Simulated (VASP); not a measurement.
# P8HC in VASP: notebook

The runs below take P8HC through relaxation of the atoms, single point, with PBE+D3(BJ).

Everything below comes from runs of VASP 6.6.1. Logs are shortened: lines on timing, memory, paths and dates and some standing lists are left out, and cuts for length are marked.

## (1) The cell of the first run

The cell holds a slab with vacuum, 10 atoms: a = 3.323 Å, b = 4.167 Å, c = 27.364 Å, α = 90.00°, β = 90.00°, γ = 90.00°.

## (2) Relaxation of the atoms, PBE+D3(BJ)

Contents of INCAR:

```
PREC = Accurate
ENCUT = 520
EDIFF = 1E-7
ISMEAR = 0
SIGMA = 0.1
LREAL = F
LASPH = T
NELM = 100
ALGO = Normal
ISIF = 2
LWAVE = F
LCHARG = F
LDIPOL = T
IDIPOL = 3
DIPOL = 0.5 0.5 0.476
GGA = PE
IVDW = 12
IBRION = 2
NSW = 90
EDIFFG = -0.03
KPAR = 4
```

Contents of KPOINTS:

```
regular mesh
0
Gamma
  9 7 1
```

Contents of POSCAR:

```
P8HC
1.0
    3.3225242949      0.0000000000      0.0000000000
    0.0000000000      4.1668621241      0.0000000000
    0.0000000000      0.0000000000     27.3641153213
P C H
8 1 1
Selective dynamics
Direct
    0.5000000000      0.9280971978      0.3106257922  F F F
    0.0000000000      0.5719028022      0.3106257922  F F F
    0.5000000000      0.0719028022      0.3898666122  F F F
    0.0000000000      0.4280971978      0.3898666122  F F F
    0.0000000000      0.9278178114      0.4965305396  T T T
    0.5000000000      0.5721821886      0.4965305396  T T T
    0.0000000000      0.0732359270      0.5755941847  T T T
    0.5000000000      0.4267640730      0.5755941847  T T T
    0.5000000000      0.8577453090      0.5887501006  T T T
    0.5000000000      0.8577453090      0.6289487326  T T T
```

Potentials or basis: VASP PAW PBE potentials, release 64 (P, C, H).

Started as:

```console
$ cat potpaw_PBE.64/P/POTCAR potpaw_PBE.64/C/POTCAR potpaw_PBE.64/H/POTCAR > POTCAR
$ mpirun -np 4 vasp_std > vasp.out
```

OUTCAR:

```text
PREC = Accurate
   ENCUT = 520
   EDIFF = 1E-7
   ISMEAR = 0
   LREAL = F
   LASPH = T
   NELM = 100
   ISIF = 2
   GGA = PE
   IVDW = 12
   IBRION = 2
   NSW = 90
   EDIFFG = -0.03
 IVDW          = 12

 ion  position               nearest neighbor table
   1  0.500  0.928  0.311-   2 2.23   2 2.23   3 2.25
   2  0.000  0.572  0.311-   1 2.23   1 2.23   4 2.25
   3  0.500  0.072  0.390-   4 2.23   4 2.23   1 2.25
   4  0.000  0.428  0.390-   3 2.23   3 2.23   2 2.25
   5  0.000  0.928  0.497-   6 2.23   6 2.23   7 2.25
   6  0.500  0.572  0.497-   5 2.23   5 2.23   8 2.25
   7  0.000  0.073  0.576-   9 1.92   9 1.92   8 2.22   8 2.22   5 2.25
   8  0.500  0.427  0.576-   9 1.83   7 2.22   7 2.22   6 2.25   9 2.40
   9  0.500  0.858  0.589-  10 1.10   8 1.83   7 1.92   7 1.92   8 2.40
  10  0.500  0.858  0.629-   9 1.10

  LATTYP: Found a simple orthorhombic cell.
 ALAT       =     3.3225242949
 B/A-ratio  =     1.2541254041
 C/A-ratio  =     8.2359413785

  Lattice vectors:

 A1 = (   3.3225242949,   0.0000000000,   0.0000000000)
 A2 = (   0.0000000000,   4.1668621241,   0.0000000000)
 A3 = (   0.0000000000,   0.0000000000,  27.3641153213)

Analysis of symmetry for initial positions (statically):
=====================================================================
 Subroutine PRICEL returns:
 Original cell was already a primitive cell.

 Routine SETGRP: Setting up the symmetry group for a
 simple orthorhombic supercell.

 Subroutine GETGRP returns: Found  2 space group operations
 (whereof  2 operations were pure point group operations)
 out of a pool of  8 trial point group operations.

The static configuration has the point symmetry C_1h.

Analysis of symmetry for dynamics (positions and initial velocities):
=====================================================================
 Subroutine PRICEL returns:
 Original cell was already a primitive cell.

 Routine SETGRP: Setting up the symmetry group for a
 simple orthorhombic supercell.

 Subroutine GETGRP returns: Found  2 space group operations
 (whereof  2 operations were pure point group operations)
 out of a pool of  8 trial point group operations.

The dynamic configuration has the point symmetry C_1h.

Analysis of constrained symmetry for selective dynamics:
=====================================================================
 Subroutine PRICEL returns:
 Original cell was already a primitive cell.

 Routine SETGRP: Setting up the symmetry group for a
 simple orthorhombic supercell.
[... 132 lines left out ...]
   EFERMI_NEDOS =   21; number of points for ismear=-14 and -15
   IALGO  =     38    algorithm
   IMIX   =      4    mixing-type and parameters
     AMIX     =   0.40;   BMIX     =  1.00
     AMIX_MAG =   1.60;   BMIX_MAG =  1.00
  volume/ion in A,a.u.               =      37.88       255.66
  Fermi-wavevector in a.u.,A,eV,Ry     =   0.804747  1.520752  8.811377  0.647618
  Thomas-Fermi vector in A             =   1.912862
   LORBIT       =      0    0 simple, 1 ext, 2 COOP (PROOUT), +10 PAW based schemes
   GGA     = PE    functional components
   LHFCALC =     F    Hartree Fock is set to
   AEXX    =    0.0000 exact exchange contribution
   IVDW    =    12    specifies the selected vdW correction
   LEPSILON=     F    determine dielectric tensor
   LRPA    =     F    only Hartree local field effects (RPA)
 conjugate gradient relaxation of ions
 non-spin polarized calculation
 Gauss-broadening in eV      SIGMA  =   0.10
  energy-cutoff  :      520.00
  volume of cell :      378.84
 maximum number of plane-waves:     10268
 NGX is ok and might be reduce to    28
   NGX = 13   NGY = 15   NGZ =101

 dipolmoment           0.000000      0.000000      0.016632 electrons x Angstroem

--------------------------------------- Ionic step        1  -------------------------------------------

 number of electron      44.9999989 magnetization

 Free energy of the ion-electron system (eV)
  ---------------------------------------------------
  ext. energy  EPLUGINS =         0.00000000
  ---------------------------------------------------
  free energy    TOTEN  =       -52.70096569 eV

  energy without entropy =      -52.69544450  energy(sigma->0) =      -52.69820510

------------------------ aborting loop because EDIFF is reached ----------------------------------------

 Edisp (eV)   -2.93068

 E8    (eV) :    -1.1273
[... 129 lines left out ...]
  FREE ENERGIE OF THE ION-ELECTRON SYSTEM (eV)
  ---------------------------------------------------
  free  energy   TOTEN  =       -55.9792047085 eV

  energy  without entropy=      -55.9727040162  energy(sigma->0) =      -55.97595436

[... ionic steps 4 to 48 ...]

--------------------------------------- Ionic step       49  -------------------------------------------

 number of electron      44.9999992 magnetization

------------------------ aborting loop because EDIFF is reached ----------------------------------------
[... 91 lines left out ...]
--------------------------------------- Ionic step       51  -------------------------------------------

 number of electron      44.9999993 magnetization

 dipolmoment           0.000000      0.000000     -0.090182 electrons x Angstroem

 Free energy of the ion-electron system (eV)
  ---------------------------------------------------
  ext. energy  EPLUGINS =         0.00000000
  ---------------------------------------------------
  free energy    TOTEN  =       -53.83245948 eV

  energy without entropy =      -53.82442198  energy(sigma->0) =      -53.82844073

 E-fermi :   0.9024     XC(G=0):  -4.5182

 val. band max:        0.8385286185   @ k =   0.0000   0.1429   0.0000
 cond. band min:       0.9193197259   @ k =   0.2222   0.1429   0.0000
 fundamental gap:      0.0807911075
 Fermi energy:         0.9023686724

 k-point     1 :       0.0000    0.0000    0.0000
  band No.  band energies     occupation
      1     -16.1261      2.00000
      2     -15.1599      2.00000
      3     -13.4393      2.00000
      4     -12.3777      2.00000
      5      -9.9079      2.00000
      6      -9.3695      2.00000
[... 609 lines left out ...]
     27       3.7631      0.00000
     28       4.3910      0.00000

------------------------ aborting loop because EDIFF is reached ----------------------------------------

 vacuum level on the upper side and lower side of the slab       (xc-potential included)        -0.596         0.560

 Edisp (eV)   -2.90963

 E8    (eV) :    -1.1198

  FORCE on cell =-STRESS in cart. coord.  units (eV):
  Direction    XX          YY          ZZ          XY          YZ          ZX
  --------------------------------------------------------------------------------------
  -------------------------------------------------------------------------------------
  Total       0.35041     3.34231    -0.41832     0.00000     0.07742     0.00000
  in kB       1.48194    14.13511    -1.76914     0.00000     0.32740     0.00000
  external pressure =        4.62 kB  Pullay stress =        0.00 kB
[... 25 lines left out ...]
  FREE ENERGIE OF THE ION-ELECTRON SYSTEM (eV)
  ---------------------------------------------------
  free  energy   TOTEN  =       -56.7420871609 eV

  energy  without entropy=      -56.7340496581  energy(sigma->0) =      -56.73806841

 reached required accuracy - stopping structural energy minimisation

 vacuum level on the upper side and lower side of the slab         3.818         4.996
```

CONTCAR:

```text
P8HC
   1.00000000000000
     3.3225242949000000    0.0000000000000000    0.0000000000000000
     0.0000000000000000    4.1668621240999997    0.0000000000000000
     0.0000000000000000    0.0000000000000000   27.3641153213000017
  P               C               H
     8     1     1
Selective dynamics
Direct
     0.5000000000000000    0.9280971977999997    0.3106257921999998   F   F   F
     0.0000000000000000    0.5719028022000003    0.3106257921999998   F   F   F
     0.5000000000000000    0.0719028022000003    0.3898666122000023   F   F   F
     0.0000000000000000    0.4280971977999997    0.3898666122000023   F   F   F
     0.0000000000000000    0.0040866549165095    0.5041308724153055   T   T   T
     0.5000000000000000    0.6570757054504766    0.4908509676465634   T   T   T
     0.0000000000000000    0.0493237498383780    0.5846251682832545   T   T   T
     0.5000000000000000    0.4391124858757036    0.5632932558880495   T   T   T
     0.5000000000000000    0.7876598013568933    0.6001476508239743   T   T   T
     0.5000000000000000    0.7332728593103227    0.6394982152347450   T   T   T

  0.00000000E+00  0.00000000E+00  0.00000000E+00
  0.00000000E+00  0.00000000E+00  0.00000000E+00
  0.00000000E+00  0.00000000E+00  0.00000000E+00
  0.00000000E+00  0.00000000E+00  0.00000000E+00
  0.00000000E+00  0.00000000E+00  0.00000000E+00
  0.00000000E+00  0.00000000E+00  0.00000000E+00
  0.00000000E+00  0.00000000E+00  0.00000000E+00
  0.00000000E+00  0.00000000E+00  0.00000000E+00
  0.00000000E+00  0.00000000E+00  0.00000000E+00
  0.00000000E+00  0.00000000E+00  0.00000000E+00
```

Wall time 50 min (4 MPI ranks of Intel Xeon Platinum 8375C at 2.90GHz (Ice Lake), shared host); peak memory 0.62 GiB.

Results:

| Item | Value |
| --- | --- |
| Free energy | -56.7421 eV |
| Energy gained by relaxing | 111.0 meV/atom |
| Ionic steps | 51 |
| Band gap on the k mesh | zero (an odd number of electrons rules out a gap without spin polarisation) |
| Dispersion energy per atom | -0.291 eV |

The path:
```csv
step,energy change (eV),largest force on free atoms (eV/Å),pressure (GPa)
1,0.0000,3.0336,1.72
3,-0.3476,2.0071,2.11
5,-0.6198,1.8249,1.37
7,-0.7127,1.0350,0.95
9,-0.7959,0.6820,0.47
11,-0.9569,0.7287,0.35
13,-0.9960,1.3005,0.20
15,-1.0431,0.9378,0.09
17,-1.0869,0.4939,0.23
19,-1.1001,0.3931,0.47
21,-1.1032,0.1990,0.50
23,-1.1057,0.0734,0.51
25,-1.1059,0.0652,0.53
27,-1.1061,0.0365,0.54
29,-1.1064,0.0626,0.53
31,-1.1064,0.0881,0.53
33,-1.1066,0.0577,0.53
35,-1.1070,0.0617,0.54
37,-1.1073,0.0943,0.53
39,-1.1078,0.0980,0.51
41,-1.1081,0.1518,0.44
43,-1.1088,0.0960,0.45
45,-1.1098,0.0681,0.42
47,-1.1101,0.0421,0.46
49,-1.1103,0.0356,0.46
51,-1.1104,0.0211,0.46
```

Final structure:
```
P C H
1.0
     3.32252    0.00000    0.00000
     0.00000    4.16686    0.00000
     0.00000    0.00000   27.36412
P C H
8 1 1
Cartesian
  1.6613 3.8673 8.5000
  0.0000 2.3830 8.5000
  1.6613 0.2996 10.6684
  0.0000 1.7838 10.6684
  0.0000 0.0170 13.7951
  1.6613 2.7379 13.4317
  0.0000 0.2055 15.9978
  1.6613 1.8297 15.4140
  1.6613 3.2821 16.4225
  1.6613 3.0554 17.4993
```

Levels at points of the mesh, in eV from the Fermi level:
```tsv
k point	band 19	band 20	band 21	band 22	band 23	band 24	band 25	band 26	band 27	band 28
(0.00, 0.00, 0.00)	-2.61	-2.21	-1.09	-0.63	0.08	0.61	0.69	1.25	1.73	2.04
```

Caveat: an odd number of electrons without spin polarisation forces a metal; a magnetic or distorted state may lie lower.

## (3) Single point, PBE+D3(BJ)

Contents of INCAR:

```
SYSTEM = P8HC
PREC     = Accurate       ! precision mode
ENCUT    = 520            ! plane-wave cutoff, eV
EDIFF    = 1E-7           ! SCF threshold, eV
ISMEAR   = 0              ! smearing method
SIGMA    = 0.1            ! smearing width, eV
LREAL    = .FALSE.        ! projectors in reciprocal space
LASPH    = .TRUE.         ! aspherical terms in the spheres
NELM     = 60             ! most SCF steps
ALGO     = Fast           ! electronic algorithm
ISIF     = 2              ! what is computed and relaxed
LWAVE    = .FALSE.        ! write WAVECAR
LCHARG   = .FALSE.        ! write CHGCAR
LDIPOL   = .TRUE.       
IDIPOL   = 3            
DIPOL    = 0.5 0.5 0.484
GGA      = PE             ! functional
IVDW     = 12             ! dispersion correction
NBANDS   = 34             ! bands
```

Contents of KPOINTS:

```
Automatic mesh
0
G
  9 7 1
  0 0 0
```

Contents of POSCAR:

```
P8HC
1.0
    3.3225242949      0.0000000000      0.0000000000
    0.0000000000      4.1668621241      0.0000000000
    0.0000000000      0.0000000000     27.3641153213
P C H
8 1 1
Direct
    0.5000000000      0.9280971978      0.3106257922
    0.0000000000      0.5719028022      0.3106257922
    0.5000000000      0.0719028022      0.3898666122
    0.0000000000      0.4280971978      0.3898666122
    0.0000000000      0.9921082758      0.4974279945
    0.5000000000      0.6365874535      0.4937124850
    0.0000000000      0.1662434682      0.5787254913
    0.5000000000      0.5223462882      0.5735968616
    0.0000000000      0.0803495123      0.6388720563
    0.0000000000     -0.1585707698      0.6553840326
```

Potentials or basis: VASP PAW PBE potentials, release 64 (P, C, H).

Started as:

```console
$ cat potpaw_PBE.64/P/POTCAR potpaw_PBE.64/C/POTCAR potpaw_PBE.64/H/POTCAR > POTCAR
$ mpirun -np 1 vasp_std > vasp.out
```

It took 8.7 min on 1 thread of Oxide Virtual Turin-like, shared host; peak memory 0.52 GiB.

Results (log left out):

- Free energy: -54.7089 eV
- Largest force: 0.191 eV/Å
- Band gap on the k mesh: zero (an odd number of electrons rules out a gap without spin polarisation)
- Dispersion energy per atom: -0.289 eV

Forces on the atoms (eV/Å):
```
P    0.000 -0.120  0.148
P    0.000  0.080  0.076
P    0.000  0.044 -0.100
P    0.000 -0.008 -0.133
P    0.000 -0.046  0.013
P    0.000  0.046  0.052
P    0.000  0.049 -0.013
P    0.000 -0.044 -0.026
C    0.000  0.015 -0.032
H    0.000 -0.016  0.014
```

Levels at points of the mesh, in eV from the Fermi level:
```tsv
k point	band 18	band 19	band 20	band 21	band 22	band 23	band 24	band 25	band 26	band 27
(0.00, 0.00, 0.00)	-2.68	-2.20	-2.10	-0.93	-0.05	0.32	0.77	1.09	1.11	1.63
```

Caveat: an odd number of electrons without spin polarisation forces a metal; a magnetic or distorted state may lie lower.

## (4) Single point, PBE+D3(BJ)

Contents of INCAR:

```
SYSTEM = P8HC
PREC = Accurate
ENCUT = 520
EDIFF = 1E-7
ISMEAR = 0
SIGMA = 0.1
LREAL = .False.
LASPH = .True.
NELM = 60
ALGO = Fast
ISIF = 2
LWAVE = .False.
LCHARG = .True.
LDIPOL = .True.
IDIPOL = 3
DIPOL = 0.5 0.5 0.478
GGA = PE
IVDW = 12
LELF = .True.
LVHAR = .True.
LVACPOTAV = .True.
NBANDS = 34
```

Contents of KPOINTS:

```
Automatic mesh
0
Gamma
  9 7 1
  0 0 0
```

Contents of POSCAR:

```
P8HC
1.0
    3.3225242949      0.0000000000      0.0000000000
    0.0000000000      4.1668621241      0.0000000000
    0.0000000000      0.0000000000     27.3641153213
P C H
8 1 1
Direct
    0.5000000000      0.9280971978      0.3106257922
    0.0000000000      0.5719028022      0.3106257922
    0.5000000000      0.0719028022      0.3898666122
    0.0000000000      0.4280971978      0.3898666122
    0.0000000000      0.9893323415      0.5038564675
    0.5000000000      0.6415671754      0.4907370974
    0.0000000000      0.0348658283      0.5844881018
    0.5000000000      0.4240868469      0.5633418379
    0.5000000000      0.7735472671      0.6001181500
    0.5000000000      0.7198648741      0.6394672441
```

Started as:

```console
$ cat potpaw_PBE.64/P/POTCAR potpaw_PBE.64/C/POTCAR potpaw_PBE.64/H/POTCAR > POTCAR
$ mpirun -np 1 vasp_std > vasp.out
```

It took 7.3 min on 1 thread of Oxide Virtual Turin-like, shared host; peak memory 0.54 GiB.

It converged, with:

```yaml
Free_energy: -56.7430 eV
Largest_force: 0.240 eV/Å
Band_gap_on_the_k_mesh: zero (an odd number of electrons rules out a gap without spin polarisation)
Dispersion_energy_per_atom: -0.291 eV
```

Forces in eV/Å, atoms in the order of the input:
```
P    0.000 -0.156  0.182
P    0.000  0.080  0.018
P    0.000  0.028 -0.084
P    0.000  0.057 -0.127
P    0.000 -0.040  0.028
P    0.000  0.021  0.055
P    0.000 -0.005 -0.020
P    0.000  0.041 -0.020
C    0.000 -0.026 -0.056
H    0.000  0.001  0.026
```

Levels at points of the mesh, in eV from the Fermi level:
| k point | band 19 | band 20 | band 21 | band 22 | band 23 | band 24 | band 25 | band 26 | band 27 | band 28 |
| --- | --- | --- | --- | --- | --- | --- | --- | --- | --- | --- |
| (0.00, 0.00, 0.00) | -2.60 | -2.23 | -1.09 | -0.61 | 0.10 | 0.62 | 0.68 | 1.25 | 1.71 | 2.04 |

Caveat: an odd number of electrons without spin polarisation forces a metal; a magnetic or distorted state may lie lower.

## (5) The runs side by side

```csv
task,cell,atoms held fixed (from 0),gap on the mesh (eV),largest force (eV/Å)
relaxation of the atoms,"atoms relaxed, atomic positions A","[0, 1, 2, 3]",none,-
single point,"as given, atomic positions B",-,none,0.19
single point,"as given, atomic positions C",-,none,0.24
```

Alike in all rows: level PBE+D3(BJ); potentials or basis VASP PAW PBE potentials, release 64 (P, C, H); no spin polarisation; k mesh 9 × 7 × 1; cutoff (eV) 520; smearing gaussian 0.1 eV.

Caveats: an odd number of electrons without spin polarisation forces a metal; a magnetic or distorted state may lie lower.

Absolute energies hang on the potentials; compare differences alone.

The gap in the log of VASP goes by the Fermi energy; the results here count the filled bands.